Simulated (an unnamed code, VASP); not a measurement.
# Mn3GaC in two plane-wave programs, part 2 of 3

One calculation is typed for both programs; each brings its own data sets and cutoff. How far apart do they land?  The cell comes out of the VASP series on this material, whose earlier steps may have relaxed, scaled or displaced it; both programs get it as it stands.

VASP 6.6.1 and the unnamed code.

So far: Set-up; VASP: relaxation of cell and atoms, r2SCAN.

## (3) the unnamed code: relaxation of cell and atoms, r2SCAN

Level of this step: the unnamed code beside VASP: Kohn-Sham DFT, plane waves, r2SCAN (unnamed code).

The unnamed code runs on its default PAW (the set named soft_2) files.

The same cell, functional, mesh and smearing now go to the unnamed code, which takes its cutoff from its data sets.

input.yaml

```yaml
crystal:
  lattice:
    - [4.0213868341, 0.0, 0.0]
    - [0.0, 3.9958027941, 0.0]
    - [0.0, 0.0, 4.0213868341]
  atoms:
    - { symbol: Ga, position: [0.0, 0.0, 0.0] }
    - { symbol: Mn, position: [0.5, 0.5, 0.0], spin: 4.0 }
    - { symbol: Mn, position: [0.5, 0.0, 0.5], spin: -4.0 }
    - { symbol: Mn, position: [0.0, 0.5, 0.5], spin: 4.0 }
    - { symbol: C, position: [0.5, 0.5, 0.5] }
hamiltonian:
  xc: r2scan
  pseudopotentials: { kind: paw }
magnetization:
  spin_polarized: true
kpoints:
  mp_grid: { grid: [8, 8, 8] }
scf:
  occupations: { method: methfessel_paxton, width: 0.15 }
relax:
  f_tol: 0.01
  max_steps: 60
  cell: { stress_tol: 0.05 }
output:
  forces: true
  stress: true
```

Run with:

```sh
$ dft run input.yaml --threads 4 --pin off --max-ram 9216MiB --backend cpu --events-out ev --progress --plain --runs-dir out
```

Numbers of over 12 decimals in the logs are rounded to 6 here.

Log:

```text
Engine: dft, aarch64-unknown-linux-gnu
Pseudopotentials: kind: paw
Pseudopotential: Ga, paw, valence charge 13, recommended cutoff 500 eV (meta_gga), Ga.paw
Pseudopotential: Mn, paw, valence charge 15, recommended cutoff 500 eV (meta_gga), Mn.paw
Pseudopotential: C, paw, valence charge 4, recommended cutoff 500 eV (meta_gga), C.paw
Functional definition: r2SCAN
  parameter k0 = 0.174
  parameter k1 = 0.065
  parameter a1 = 4.9479
  exchange = r2scan_x(k0 = k0, k1 = k1, a1 = a1)
  correlation = r2scan_c
Crystal: 5 atoms, lattice volume = 64.618 Å³
Basis set: ecut = 500 eV, 1647 PW (Γ), exchange–correlation on 120×120×120 points (64 copies of the dense FFT grid, shifted against one another)
Bands: 45, of which v1, the nominal top of the filled ones, is band 31 counted from 1 (30 counted from 0)
Symmetry: 16 space group operations
Space group: P4/mmm (ITA 123), of the structure as read, at distance tolerance 4.0e-5 Å
Magnetic group: BNS 123.339 (UNI 999), of the structure as read, at distance tolerance 4.0e-5 Å
k-points: 75 of 512
Non-local potential: Ga, projectors of the file, l = 0: 2, l = 1: 2, l = 2: 3, l = 3: 1
Non-local potential: Mn, projectors of the file, l = 0: 3, l = 1: 2, l = 2: 3, l = 3: 1
Non-local potential: C, projectors of the file, l = 0: 2, l = 1: 2, l = 2: 1
PAW form: soft (Blöchl's): semilocal exchange-correlation on the pseudo side does not see the compensation charge
PAW frozen core: Ga, regenerated for the run's functional (the file was generated under x = pbe(κ = 0.804, μ = 0.219515), c = pbe(β = 0.066725))
PAW frozen core: Mn, regenerated for the run's functional (the file was generated under x = pbe(κ = 0.804, μ = 0.219515), c = pbe(β = 0.066725))
PAW frozen core: C, regenerated for the run's functional (the file was generated under x = pbe(κ = 0.804, μ = 0.219515), c = pbe(β = 0.066725))
PAW one-centre angular grid: Ga, 590 points (default); XC on 160 Gauss nodes
PAW one-centre angular grid: Mn, 590 points (default); XC on 160 Gauss nodes
PAW one-centre angular grid: C, 302 points (default); XC on 239 of its mesh's 2573 points in the sphere
Initial density: superposition of atomic densities (chi_scale 0.1, normalization cell, long waves kept (reshape's long-wave potential 0.01 eV rms))
Starting moments: Σ|m| = 12 μB on 3 of 5 sites
Initial wavefunctions: pseudopotential atomic-orbital guess
Functional: x = r2scan, c = r2scan; τ floored in thin density (d = 2e-4 eV/Å³)
SCF iter   1: F=—  HF=-15753.731452 eV  |F-HF|=—  |Δ(HF+E_count)|=         —  Δρ=3.88e-2 (↑3.67e-2 ↓3.88e-2)  dr2=4.85e0  dr2_τ=1.50e-1  dr2_m=1.61e-1  M=3.730 μB ∫|m|=11.568 μB  β_m=1.00  ethr=3.10e-3  ⟨swp⟩=5.2  Hψ=22342  notcnv=0  defer=62
Mixer restart at iter 1: flushing history
preconditioner: auto → Kerker (q_TF=auto, 2.710 Å⁻¹)  [metal: Δε(μ)=0.012 eV  Ē_g=12.059 eV  σ=0.150 eV  W_gap=0.04  n_scr=18 (ndim 8)  ℏωp=28.5 eV  f_vac=0.000  D(μ)=2.64/eV (n_scr^D=26)]
spin=Collinear: Kerker preconditioning applied to the charge; magnetization (m = ρ↑ − ρ↓) channel mixes plain (no charge-response kernel on spin).
SCF iter   2: F=—  HF=-15753.689388 eV  |F-HF|=—  |Δ(HF+E_count)|=   4.21e-2  Δρ=2.21e-2 (↑2.21e-2 ↓2.19e-2)  dr2=2.02e0  dr2_τ=1.06e-2  dr2_m=1.49e-2  M=3.687 μB ∫|m|=11.708 μB  β_m=1.00  ethr=3.10e-3  ⟨swp⟩=2.0  Hψ=11286  notcnv=0  defer=904  κ⁻¹=1.0e0(r=1)
SCF iter   3: F=—  HF=-15753.994128 eV  |F-HF|=—  |Δ(HF+E_count)|=   3.05e-1  Δρ=1.41e-2 (↑1.30e-2 ↓1.41e-2)  dr2=5.51e-1  dr2_τ=5.67e-3  dr2_m=9.53e-3  M=3.648 μB ∫|m|=11.677 μB  β_m=1.00  ethr=3.10e-3  ⟨swp⟩=2.0  Hψ=9056  notcnv=0  defer=903  κ⁻¹=1.1e-1(r=2)
SCF iter   4: F=—  HF=-15754.377461 eV  |F-HF|=—  |Δ(HF+E_count)|=   3.83e-1  Δρ=8.79e-3 (↑8.43e-3 ↓8.79e-3)  dr2=2.41e-1  dr2_τ=1.55e-3  dr2_m=2.90e-3  M=3.631 μB ∫|m|=11.536 μB  β_m=1.00  ethr=8.89e-4  ⟨swp⟩=2.0  Hψ=8635  notcnv=0  defer=890  κ⁻¹=2.3e-2(r=3)
SCF iter   5: F=—  HF=-15754.570269 eV  |F-HF|=—  |Δ(HF+E_count)|=         —  Δρ=5.40e-3 (↑5.11e-3 ↓5.40e-3)  dr2=4.93e-2  dr2_τ=3.36e-4  dr2_m=6.45e-3  M=3.614 μB ∫|m|=11.218 μB  β_m=1.00  ethr=3.89e-4  ⟨swp⟩=2.1  Hψ=10090  notcnv=0  defer=887
Mixer restart at iter 5: flushing history
SCF iter   6: F=—  HF=-15754.561761 eV  |F-HF|=—  |Δ(HF+E_count)|=   8.51e-3  Δρ=3.18e-3 (↑3.18e-3 ↓3.15e-3)  dr2=3.53e-2  dr2_τ=1.31e-4  dr2_m=8.62e-5  M=3.618 μB ∫|m|=11.213 μB  β_m=1.00  ethr=7.95e-5  ⟨swp⟩=2.0  Hψ=8518  notcnv=0  defer=873  κ⁻¹=1.0e0(r=1)
SCF iter   7: F=—  HF=-15754.568338 eV  |F-HF|=—  |Δ(HF+E_count)|=   6.58e-3  Δρ=1.82e-3 (↑1.82e-3 ↓1.82e-3)  dr2=1.57e-2  dr2_τ=3.70e-5  dr2_m=1.96e-5  M=3.621 μB ∫|m|=11.210 μB  β_m=1.00  ethr=5.70e-5  ⟨swp⟩=2.0  Hψ=7943  notcnv=0  defer=878  κ⁻¹=3.0e-1(r=2)
SCF iter   8: F=—  HF=-15754.568585 eV  |F-HF|=—  |Δ(HF+E_count)|=   2.47e-4  Δρ=8.40e-4 (↑8.06e-4 ↓8.40e-4)  dr2=2.60e-3  dr2_τ=8.89e-6  dr2_m=8.05e-6  M=3.626 μB ∫|m|=11.205 μB  β_m=1.00  ethr=2.53e-5  ⟨swp⟩=2.0  Hψ=12614  notcnv=0  defer=879  κ⁻¹=1.2e-2(r=3)
SCF iter   9: F=—  HF=-15754.569516 eV  |F-HF|=—  |Δ(HF+E_count)|=   9.31e-4  Δρ=5.81e-4 (↑5.49e-4 ↓5.81e-4)  dr2=9.15e-4  dr2_τ=1.01e-5  dr2_m=2.53e-6  M=3.627 μB ∫|m|=11.205 μB  β_m=1.00  ethr=4.19e-6  ⟨swp⟩=1.8  Hψ=7125  notcnv=0  defer=879  κ⁻¹=3.9e-3(r=4)
[...]
SCF iter  15: F=—  HF=-15754.553801 eV  |F-HF|=—  |Δ(HF+E_count)|=   5.24e-6  S|Δr|=    0.00e0  Δρ=2.55e-5 (↑2.43e-5 ↓2.55e-5)  dr2=1.73e-6  dr2_τ=1.67e-8  dr2_m=1.62e-8  M=3.633 μB ∫|m|=11.220 μB  β_m=1.20  ethr=9.97e-9  ⟨swp⟩=2.0  Hψ=10534  notcnv=0  defer=879  κ⁻¹=1.4e-2(r=4)
SCF iter  16: F=—  HF=-15754.553801 eV  |F-HF|=—  |Δ(HF+E_count)|=   2.15e-7  S|Δr|=    0.00e0  Δρ=1.54e-5 (↑1.43e-5 ↓1.54e-5)  dr2=3.91e-7  dr2_τ=6.35e-9  dr2_m=8.78e-9  M=3.633 μB ∫|m|=11.220 μB  β_m=1.20  ethr=2.80e-9  ⟨swp⟩=2.1  Hψ=8250  notcnv=0  defer=879  κ⁻¹=5.1e-3(r=5)
SCF iter  17: F=—  HF=-15754.553801 eV  |F-HF|=—  |Δ(HF+E_count)|=   1.31e-7  S|Δr|=    0.00e0  Δρ=9.45e-6 (↑9.45e-6 ↓9.35e-6)  dr2=9.56e-8  dr2_τ=1.81e-9  dr2_m=2.77e-9  M=3.633 μB ∫|m|=11.220 μB  β_m=1.20  ethr=1.61e-10  ⟨swp⟩=3.0  Hψ=21614  notcnv=0  κ⁻¹=1.2e-3(r=6)
SCF iter  18: F=-15754.553801 eV  HF=-15754.553801 eV  |F-HF|=6.98e-8  |Δ(HF+E_count)|=   2.21e-7  S|Δr|=    0.00e0  Δρ=6.02e-6 (↑6.02e-6 ↓5.42e-6)  dr2=3.39e-8  dr2_τ=5.01e-10  dr2_m=8.75e-10  M=3.632 μB ∫|m|=11.220 μB  ethr=1.54e-10  ⟨swp⟩=4.0  Hψ=21156  notcnv=0
SCF 1 converged in 18 iterations: F = -15754.553801 eV  dr2 = 3.39e-8
  greatest PAW one-centre occupation: 1.003 electrons in one spin orbital (limit 2), on the Mn atom at site 1 (counted from 0), in its partial waves of l = 1
relax step   1: F+E_penalty+E_count = -15754.55380106 eV  Δ(F+E_penalty+E_count) = +0.000e0 eV  max|allowed force component| = 6.058e-29 eV/Å  Δτ_max = 0.0000 Å  P = -0.317 GPa  Ω = 64.618 Å³  (18 SCF iters, dr2 threshold 1.00e-7 eV, accepted)
[...]
relax step   2: F+E_penalty+E_count = -15754.55402916 eV  Δ(F+E_penalty+E_count) = -2.281e-4 eV  max|allowed force component| = 1.136e-29 eV/Å  Δτ_max = 0.0000 Å  P = -0.163 GPa  Ω = 64.516 Å³  energy of the carried Pulay correction = +7.415e-5 eV  (6 SCF iters, dr2 threshold 2.95e-7 eV, accepted)
[...]
relax step   3: F+E_penalty+E_count = -15754.55416394 eV  Δ(F+E_penalty+E_count) = -1.348e-4 eV  max|allowed force component| = 7.163e-29 eV/Å  Δτ_max = 0.0000 Å  P = +0.001 GPa  Ω = 64.408 Å³  energy of the carried Pulay correction = +1.532e-4 eV  (8 SCF iters, dr2 threshold 8.92e-8 eV, accepted)
[...]
relax step   4: F+E_penalty+E_count = -15754.55401581 eV  Δ(F+E_penalty+E_count) = +1.481e-4 eV  max|allowed force component| = 1.155e-28 eV/Å  Δτ_max = 0.0000 Å  P = +0.000 GPa  Ω = 64.408 Å³  stress off target by 1.16e-3 GPa  SCF on the basis re-selected at this cell (its energy is not comparable with the rows above)  (7 SCF iters)
basis re-selected at this cell: Δ(F+E_penalty+E_count) = +1.481e-4 eV, ΔP = -0.001 GPa vs the last step (what re-selecting the basis moved, of the pressure what is left beyond the Pulay correction that the steps carried, after the strain that the cell walked since its last selection, with what the two solves' SCF thresholds leave and, on support functions, any second-order correction that the steps lacked; it is no m [...]
SCF converged after 7 iterations
Stability not checked: this state was not tested for a lower state beside it, because cold or Methfessel-Paxton smearing, or corrected tetrahedra, fill the levels in a way that the test cannot read (fill_not_monotonic; see scf.lower_state_search)
Magnetization: 3.6249 μB (32.8124 up, 29.1876 down)
Absolute magnetization: 11.1919 μB (∫|ρ↑−ρ↓|, with the PAW one-centre terms)
Spin contamination: 3.5353 ħ² per cell (⟨S²⟩ above its minimum at these occupations)
Per-site moments (μB) at R_I (Å): [(-0.086528, 1.167907), (3.136160, 0.828594), (-2.962307, 0.823066), (3.136160, 0.828594), (-0.060972, 0.823066)]
Free energy (F): -15754.554016 eV
Harris-Foulkes:  -15754.554016 eV  (|F-HF|=2.18e-11)
Internal energy: -15754.552184 eV  (E = F + TS)
E sigma→0 (E₀):  -15754.553558 eV
Entropy (-TS):   -0.001832 eV (-0.366 meV/atom)
Fermi energy:    14.306704 eV
Step filling:    the computed levels leave a gap of 0.0006 eV = 0.0 smearing widths at the electron count; against every level under it full and every level over it empty, smearing changes F+E_penalty+E_count by -0.410 meV and its σ→0 estimate by +0.048 meV
--- Per-component energies (eV) ---
  E_band       = -771.832903
  E_kinetic    = 1113.424040
  E_local      = -7572.475494  (includes V_loc(G=0)·N_el)
  E_nonlocal   = 1194.264696
  E_hartree    = 3222.320325
  E_xc         = -437.473477
  E_vxc        = -607.561641  (∫ρ·V_xc dr)
  E_paw        = -6041.865002  (= ΣΔE_a)
  E_vpaw       = -1383.957467  (= ΣTr[D̂ρ^β])
  E_aug_tail   = -0.000044  (compensation charges beyond the density's cutoff)
  E_vtau       = 39.832682  (kinetic-family band-sum trace: ∫τ·v_τ [+ j·A + Jᵃ·Aᵃ] dr)
  E_ewald      = -7231.220254
  E_core_change = -1.526973  (= ΣΔE_core)
  E_smearing   = -0.001832  (= −TS)
  E_closure    = 0.000000  (closes the sum)
  Σ components = -15754.554016   (vs F -15754.554016, Δ=0.00e0)
--- Forces (eV/Å), atoms counted from 1 ---
  atom   1  Ga     0.00000000     0.00000000     0.00000000
  atom   2  Mn    -0.00000000     0.00000000     0.00000000
  atom   3  Mn     0.00000000     0.00000000     0.00000000
  atom   4  Mn    -0.00000000     0.00000000    -0.00000000
  atom   5  C     -0.00000000    -0.00000000     0.00000000
  max |Σ_I F_I| component: 1.80e-28 eV/Å
--- Stress (GPa, compression-positive) ---
       -0.000522       0.000000       0.000000
        0.000000       0.001162      -0.000000
        0.000000      -0.000000      -0.000522
  P = ⅓ Tr σ = 0.0000 GPa (0.000 kbar)
--- Relaxed structure (3 steps of the walk, 3 accepted, 1 SCFs on fresh bases) ---
  F+E_penalty+E_count = -15754.55401581 eV   max|allowed force component| = 1.155e-28 eV/Å   (the final SCF, on the basis selected at the relaxed cell)
  cell:  # Å, volume = 64.4075 Å³
    - [4.017427, 0, 0]
    - [0, 3.990625, -2.5294495185471916e-19]
    - [0, -2.5456448967966e-19, 4.017427]
  atoms:
    - { symbol: Ga, position: [0, 0, 0] }
    - { symbol: Mn, position: [0.500000, 0.5, 0] }
    - { symbol: Mn, position: [0.500000, 0.0, 0.500000] }
    - { symbol: Mn, position: [0, 0.5, 0.500000] }
    - { symbol: C, position: [0.500000, 0.5, 0.500000] }
```

The job ended after 60 s (4 threads of Arm Neoverse V1, shared host; peak memory 0.84 GiB).

## (4) Comparison

Known differences besides the PAW data sets themselves: VASP keeps PBE cores, the unnamed code makes them for the functional; both relaxations stop at a tolerance, which leaves soft axes loose, and VASP keeps its plane-wave basis; the data sets hold 62 valence electrons in the unnamed code (default PAW (the set named soft_2) files) and 56 in VASP; the cutoff is 500 eV in the unnamed code and 520 eV in VASP; the unnamed code adds a Pulay correction to the stress that steers its cell, VASP none; site moments are counted in spheres of each program's own size. Total energies have different zeros and are not compared.

The two programs side by side:

| quantity | unnamed code | VASP | difference |
| --- | --- | --- | --- |
| volume (Å³) | 64.41 | 64.63 | -0.35 % |
| edge a after relaxation, in the typed setting (Å) | 4.017 | 4.022 | -0.11 % |
| edge b after relaxation, in the typed setting (Å) | 3.991 | 3.996 | -0.13 % |
| total moment (μB) | 3.62 | 3.63 | -0.01 |
| moment on Mn2 (μB) | 3.14 | 3.55 | -0.41 |
| moment on Mn4 (μB) | 3.14 | 3.55 | -0.41 |
| moment on Mn3 (μB) | -2.96 | -3.38 | +0.42 |
| moment on Ga1 (μB) | -0.09 | -0.08 | 0.00 |
| moment on C5 (μB) | -0.06 | -0.06 | 0.00 |

The walks stopped with 0.00 GPa left in the unnamed code and 0.03 GPa in VASP; each walk ends within a tolerance, so the volume difference is uncertain by about these residues over the bulk modulus, most in soft cells.

(Continued in part 3 of 3.)

[Lines on the potential files, build, host, timing and source positions are cut from VASP's logs without a mark.]

[Logs are printed without paths, hosts, clocks, repeated set-up lines and the standing remarks that a program may print on its own settings, such as how far it seeks lower states.]

[Hosts, paths, dates, database ids (printed as entryN), source tags and the programs' standing remarks are cut or masked in the printed files.]
